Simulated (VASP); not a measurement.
# Ba3Sr (P-6m2) in VASP: single point with PBEsol

Aim: the single point of Ba3Sr with PBEsol.

All numbers are computed with VASP 6.6.1; they aren't measurements. Logs are shortened: lines on timing, memory, paths and dates and some standing lists are left out, and cuts for length are marked.

### Step 1. The cell of the first run

It takes space group P-6m2 (No. 187, hexagonal). Conventional cell: a = 4.322 Å, b = 4.322 Å, c = 13.253 Å, α = 90.00°, β = 90.00°, γ = 120.00°. Within 5.7 Å of Sr (site symmetry -6m2) lie 6 Sr at 4.32 Å and 6 Ba at 4.38 Å. Within 5.1 Å of Ba (site symmetry -6m2) lie 12 Ba at 3.92 to 4.32 Å. Within 5.1 Å of Ba (site symmetry 3m) lie 9 Ba at 3.92 to 4.32 Å and 3 Sr at 4.38 Å.

### Step 2. Single point, PBEsol (Mg replaced by Ba, lengths x 1.216, strained)

The input, INCAR:

```
ALGO     = Normal         # electronic algorithm
EDIFF    = 1E-6           # SCF threshold, eV
ENCUT    = 520            # plane-wave cutoff, eV
GGA      = PS             # functional
ISIF     = 2              # what is computed and relaxed
ISMEAR   = 0              # smearing method
LASPH    = True           # aspherical terms in the spheres
LCHARG   = False          # write CHGCAR
LREAL    = False          # projectors in reciprocal space
LWAVE    = False          # write WAVECAR
NBANDS   = 28             # bands
NELM     = 100            # most SCF steps
PREC     = Accurate       # precision mode
SIGMA    = 0.1            # smearing width, eV
```

The input, KPOINTS:

```
k-points
0
Gamma
  6 6 2
```

The input, POSCAR:

```
Ba3Sr
1.0
    4.3221942998      0.0000000000      0.0000000000
   -2.1610971500      3.7431300638      0.0000000000
    0.0000000000      0.0000000000     13.2528344500
Sr Ba
1 3
Direct
    0.6666666700      0.3333333300      0.5000000000
    0.6666666700      0.3333333300      0.0000000000
    0.0000000000      0.0000000000      0.2281800000
    0.0000000000      0.0000000000      0.7718200000
```

Potentials or basis: VASP PAW PBE potentials, release 64 (Sr_sv, Ba_sv).

Run with:

```bash
$ cat potpaw_PBE.64/Sr_sv/POTCAR potpaw_PBE.64/Ba_sv/POTCAR > POTCAR
$ mpirun -np 1 vasp_std > vasp.out
```

OUTCAR:

```text
EDIFF = 1E-6
   ENCUT = 520
   GGA = PS
   ISIF = 2
   ISMEAR = 0
   LASPH = True
   LREAL = False
   NELM = 100
   PREC = Accurate

 ion  position               nearest neighbor table
   1  0.667  0.333  0.500-   3 4.38   4 4.38   3 4.38   4 4.38   3 4.38   4 4.38
   2  0.667  0.333  0.000-   3 3.92   4 3.92   3 3.92   4 3.92   3 3.92   4 3.92
   3  0.000  0.000  0.228-   2 3.92   2 3.92   2 3.92   1 4.38   1 4.38   1 4.38
   4  0.000  0.000  0.772-   2 3.92   2 3.92   2 3.92   1 4.38   1 4.38   1 4.38

  LATTYP: Found a hexagonal cell.
 ALAT       =     4.3221942998
 C/A-ratio  =     3.0662282930

  Lattice vectors:

 A1 = (   4.3221942998,   0.0000000000,   0.0000000000)
 A2 = (  -2.1610971500,   3.7431300638,   0.0000000000)
 A3 = (   0.0000000000,   0.0000000000,  13.2528344500)

Analysis of symmetry for initial positions (statically):
=====================================================================
 Subroutine PRICEL returns:
 Original cell was already a primitive cell.

 Routine SETGRP: Setting up the symmetry group for a
 hexagonal supercell.

 Subroutine GETGRP returns: Found 12 space group operations
 (whereof 12 operations were pure point group operations)
 out of a pool of 24 trial point group operations.

The static configuration has the point symmetry D_3h.

Analysis of symmetry for dynamics (positions and initial velocities):
=====================================================================
 Subroutine PRICEL returns:
 Original cell was already a primitive cell.

 Routine SETGRP: Setting up the symmetry group for a
 hexagonal supercell.

 Subroutine GETGRP returns: Found 12 space group operations
 (whereof 12 operations were pure point group operations)
 out of a pool of 24 trial point group operations.

The dynamic configuration has the point symmetry D_3h.

 Subroutine INISYM returns: Found 12 space group operations
 (whereof 12 operations are pure point group operations),
 and found     1 'primitive' translations

----------------------------------------------------------------------------------------

                                     Primitive cell

  volume of cell :     214.4115

  direct lattice vectors                    reciprocal lattice vectors
     4.322194300  0.000000000  0.000000000     0.231363963  0.133578046  0.000000000
    -2.161097150  3.743130064  0.000000000     0.000000000  0.267156092  0.000000000
     0.000000000  0.000000000 13.252834450     0.000000000  0.000000000  0.075455557

  length of vectors
     4.322194300  4.322194300 13.252834450     0.267156092  0.267156092  0.075455557

  position of ions in fractional coordinates (direct lattice)
     0.666666670  0.333333330  0.500000000
     0.666666670  0.333333330  0.000000000
     0.000000000  0.000000000  0.228180000
     0.000000000  0.000000000  0.771820000

  ion indices of the primitive-cell ions
   primitive index   ion index
                 1           1
                 2           2
                 3           3
                 4           4

----------------------------------------------------------------------------------------

 KPOINTS: k-points

Automatic generation of k-mesh.
 Grid dimensions read from file:
 generate k-points for:    6    6    2

 Generating k-lattice:

  Cartesian coordinates                     Fractional coordinates (reciprocal lattice)
     0.038560660  0.022263008  0.000000000     0.166666667  0.000000000  0.000000000
     0.000000000  0.044526015  0.000000000     0.000000000  0.166666667  0.000000000
     0.000000000  0.000000000  0.037727778     0.000000000  0.000000000  0.500000000

  Length of vectors
     0.044526015  0.044526015  0.037727778

  Shift w.r.t. Gamma in fractional coordinates (k-lattice)
     0.000000000  0.000000000  0.000000000

 Subroutine IBZKPT returns following result:
 ===========================================

 Found     14 irreducible k-points:

 Following reciprocal coordinates:
            Coordinates               Weight
  0.000000  0.000000  0.000000      1.000000
  0.166667 -0.000000  0.000000      6.000000
  0.333333 -0.000000  0.000000      6.000000
  0.500000 -0.000000  0.000000      3.000000
  0.166667  0.166667  0.000000      6.000000
  0.333333  0.166667  0.000000     12.000000
  0.333333  0.333333  0.000000      2.000000
  0.000000  0.000000  0.500000      1.000000
  0.166667 -0.000000  0.500000      6.000000
  0.333333 -0.000000  0.500000      6.000000
  0.500000 -0.000000  0.500000      3.000000
  0.166667  0.166667  0.500000      6.000000
  0.333333  0.166667  0.500000     12.000000
  0.333333  0.333333  0.500000      2.000000
   k-points           NKPTS =     14   k-points in BZ     NKDIM =     14   number of bands    NBANDS=     28
   number of dos      NEDOS =    301   number of ions     NIONS =      4
   total plane-waves  NPLWV = 102400
   dimension x,y,z NGX =    32 NGY =   32 NGZ =  100
   dimension x,y,z NGXF=    64 NGYF=   64 NGZF=  200
   ions per type =               1   3
   NGX,Y,Z   is equivalent  to a cutoff of  12.31, 12.31, 12.54 a.u.
   NGXF,Y,Z  is equivalent  to a cutoff of  24.62, 24.62, 25.09 a.u.
 SYSTEM =  unknown system
   PREC   = accura    normal or accurate (medium, high low for compatibility)
   ISTART =      0    job   : 0-new  1-cont  2-samecut
   ICHARG =      2    charge: 1-file 2-atom 10-const
   ISPIN  =      1    spin polarized calculation?
   LNONCOLLINEAR =      F non collinear calculations
   LSORBIT =      F    spin-orbit coupling
   LASPH  =      T    aspherical Exc in radial PAW
   ENCUT  =  520.0 eV  38.22 Ry    6.18 a.u.   8.04  8.04 24.64*2*pi/ulx,y,z
   NELM   =    100;   NELMIN=  2; NELMDL= -5     # of ELM steps
   EDIFF  = 0.1E-05   stopping-criterion for ELM
   LREAL  =      F    real-space projection
   EDIFFG = 0.1E-04   stopping-criterion for IOM
   NSW    =      0    number of steps for IOM
   IBRION =     -1    ionic relax: 0-MD 1-quasi-New 2-CG
   NFREE  =      0    steps in history (QN), initial steepest desc. (CG)
   ISIF   =      2    stress and relaxation
   ISYM   =      2    0-nonsym 1-usesym 2-fastsym
   POTIM  = 0.5000    time-step for ionic-motion
   TEBEG  =    0.0;   TEEND  =   0.0 temperature during run
   PSTRESS=    0.0 pullay stress
   NELECT =      40.0000    total number of electrons
   NUPDOWN=      -1.0000    fix difference up-down
   EMIN   =  10.00;   EMAX   =-10.00  energy-range for DOS
   EFERMI =   0.00;   METHOD = LEGACY
   ISMEAR =     0;   SIGMA  =   0.10  broadening in eV -4-tet -1-fermi 0-gaus
   EFERMI_NEDOS =   21; number of points for ismear=-14 and -15
   IALGO  =     38    algorithm
   IMIX   =      4    mixing-type and parameters
     AMIX     =   0.40;   BMIX     =  1.00
     AMIX_MAG =   1.60;   BMIX_MAG =  1.00
  volume/ion in A,a.u.               =      53.60       361.73
  Fermi-wavevector in a.u.,A,eV,Ry     =   0.935432  1.767710 11.905544  0.875033
  Thomas-Fermi vector in A             =   2.062339
   LORBIT       =      0    0 simple, 1 ext, 2 COOP (PROOUT), +10 PAW based schemes
   GGA     = PS    functional components
   LHFCALC =     F    Hartree Fock is set to
   AEXX    =    0.0000 exact exchange contribution
   IVDW    =     0    specifies the selected vdW correction
   LEPSILON=     F    determine dielectric tensor
   LRPA    =     F    only Hartree local field effects (RPA)
 non-spin polarized calculation
 Gauss-broadening in eV      SIGMA  =   0.10
  energy-cutoff  :      520.00
  volume of cell :      214.41
 maximum number of plane-waves:      5826
   NGX = 17   NGY = 17   NGZ = 49

 number of electron      40.0000000 magnetization

 Free energy of the ion-electron system (eV)
  ---------------------------------------------------
  ext. energy  EPLUGINS =         0.00000000
  ---------------------------------------------------
  free energy    TOTEN  =        -8.01025769 eV

  energy without entropy =       -7.97699684  energy(sigma->0) =       -7.99362727

 E-fermi :   1.9525     XC(G=0):  -7.9001

 val. band max:        1.9428941477   @ k =   0.3333   0.1667   0.0000
 cond. band min:       2.0018318204   @ k =   0.3333   0.3333   0.0000
 fundamental gap:      0.0589376727
 Fermi energy:         1.9524631602

 k-point     1 :       0.0000    0.0000    0.0000
  band No.  band energies     occupation
      1     -34.6491      2.00000
      2     -26.6402      2.00000
      3     -26.6172      2.00000
      4     -26.4032      2.00000
      5     -16.6612      2.00000
      6     -16.5705      2.00000
[... 20 lines left out ...]
     27       4.0462      0.00000
     28       4.0462      0.00000

 k-point     2 :       0.1667   -0.0000    0.0000
  band No.  band energies     occupation
      1     -34.6472      2.00000
      2     -26.6251      2.00000
      3     -26.6067      2.00000
      4     -26.3974      2.00000
      5     -16.6564      2.00000
      6     -16.6040      2.00000
[... 20 lines left out ...]
     27       3.8569      0.00000
     28       3.9542      0.00000

 k-point     3 :       0.3333   -0.0000    0.0000
  band No.  band energies     occupation
      1     -34.6433      2.00000
      2     -26.5939      2.00000
      3     -26.5855      2.00000
      4     -26.3864      2.00000
      5     -16.6699      2.00000
      6     -16.6469      2.00000
[... 20 lines left out ...]
     27       3.6644      0.00000
     28       3.9916      0.00000

 k-point     4 :       0.5000   -0.0000    0.0000
  band No.  band energies     occupation
      1     -34.6413      2.00000
      2     -26.5778      2.00000
      3     -26.5749      2.00000
      4     -26.3813      2.00000
      5     -16.7024      2.00000
      6     -16.6422      2.00000
[... 268 lines left out ...]
     27       3.7402      0.00000
     28       3.8624      0.00000

 k-point    13 :       0.3333    0.1667    0.5000
  band No.  band energies     occupation
      1     -34.6413      2.00000
      2     -26.5779      2.00000
      3     -26.5749      2.00000
      4     -26.3812      2.00000
      5     -16.6857      2.00000
      6     -16.6422      2.00000
[... 20 lines left out ...]
     27       3.5059      0.00000
     28       3.6513      0.00000

 k-point    14 :       0.3333    0.3333    0.5000
  band No.  band energies     occupation
      1     -34.6404      2.00000
      2     -26.5697      2.00000
      3     -26.5695      2.00000
      4     -26.3787      2.00000
      5     -16.6636      2.00000
      6     -16.6622      2.00000
[... 20 lines left out ...]
     27       3.4667      0.00000
     28       3.4684      0.00000

------------------------ aborting loop because EDIFF is reached ----------------------------------------

  FORCE on cell =-STRESS in cart. coord.  units (eV):
  Direction    XX          YY          ZZ          XY          YZ          ZX
  --------------------------------------------------------------------------------------
  -------------------------------------------------------------------------------------
  Total        0.1377026      0.1377026      1.6479581     -0.0000000      0.0000000     -0.0000000
  in kB        1.0289752      1.0289752     12.3142727     -0.0000000      0.0000000     -0.0000000
  external PRESSURE =       4.7907410 kB  Pullay stress =       0.0000000 kB

 VOLUME and BASIS-vectors are now :
 -----------------------------------------------------------------------------
  energy-cutoff  :      520.00
  volume of cell :      214.41
      direct lattice vectors                 reciprocal lattice vectors
     4.322194300  0.000000000  0.000000000     0.231363963  0.133578046  0.000000000
    -2.161097150  3.743130064  0.000000000     0.000000000  0.267156092  0.000000000
     0.000000000  0.000000000 13.252834450     0.000000000  0.000000000  0.075455557

 POSITION                                       TOTAL-FORCE (eV/Angst)
 -----------------------------------------------------------------------------------
      2.16110      1.24771      6.62642        -0.000000     -0.000000      0.000000
      2.16110      1.24771      0.00000         0.000000     -0.000000      0.000000
      0.00000      0.00000      3.02403         0.000000      0.000000      0.451234
      0.00000      0.00000     10.22880         0.000000     -0.000000     -0.451234
 -----------------------------------------------------------------------------------
    total drift:                               -0.000030      0.000017      0.000000

  FREE ENERGIE OF THE ION-ELECTRON SYSTEM (eV)
  ---------------------------------------------------
  free  energy   TOTEN  =        -8.0102576930 eV

  energy  without entropy=       -7.9769968449  energy(sigma->0) =       -7.99362727
```

Wall time 70 s (1 thread of AMD EPYC 9R45 (Zen 5), shared host); peak memory 0.31 GiB.

Results:

```yaml
Free_energy: -8.0103 eV
Pressure: 0.5 GPa
Largest_force: 0.451 eV/Å
Band_gap_on_the_k_mesh: zero (bands 20 and 21 overlap by 0.15 eV)
```

Forces on the atoms (eV/Å):
```
Sr   0.000  0.000  0.000
Ba   0.000  0.000  0.000
Ba   0.000  0.000  0.451
Ba   0.000  0.000 -0.451
```

Caveat: the cell differs from its parent crystal (Mg replaced by Ba, lengths x 1.216, strained); the PAW data sets were made with another functional, which shifts forces and pressure a little; spin-orbit coupling is left out, which moves the levels of the heavy elements.

The gap in the log of VASP goes by the Fermi energy; the results here count the filled bands.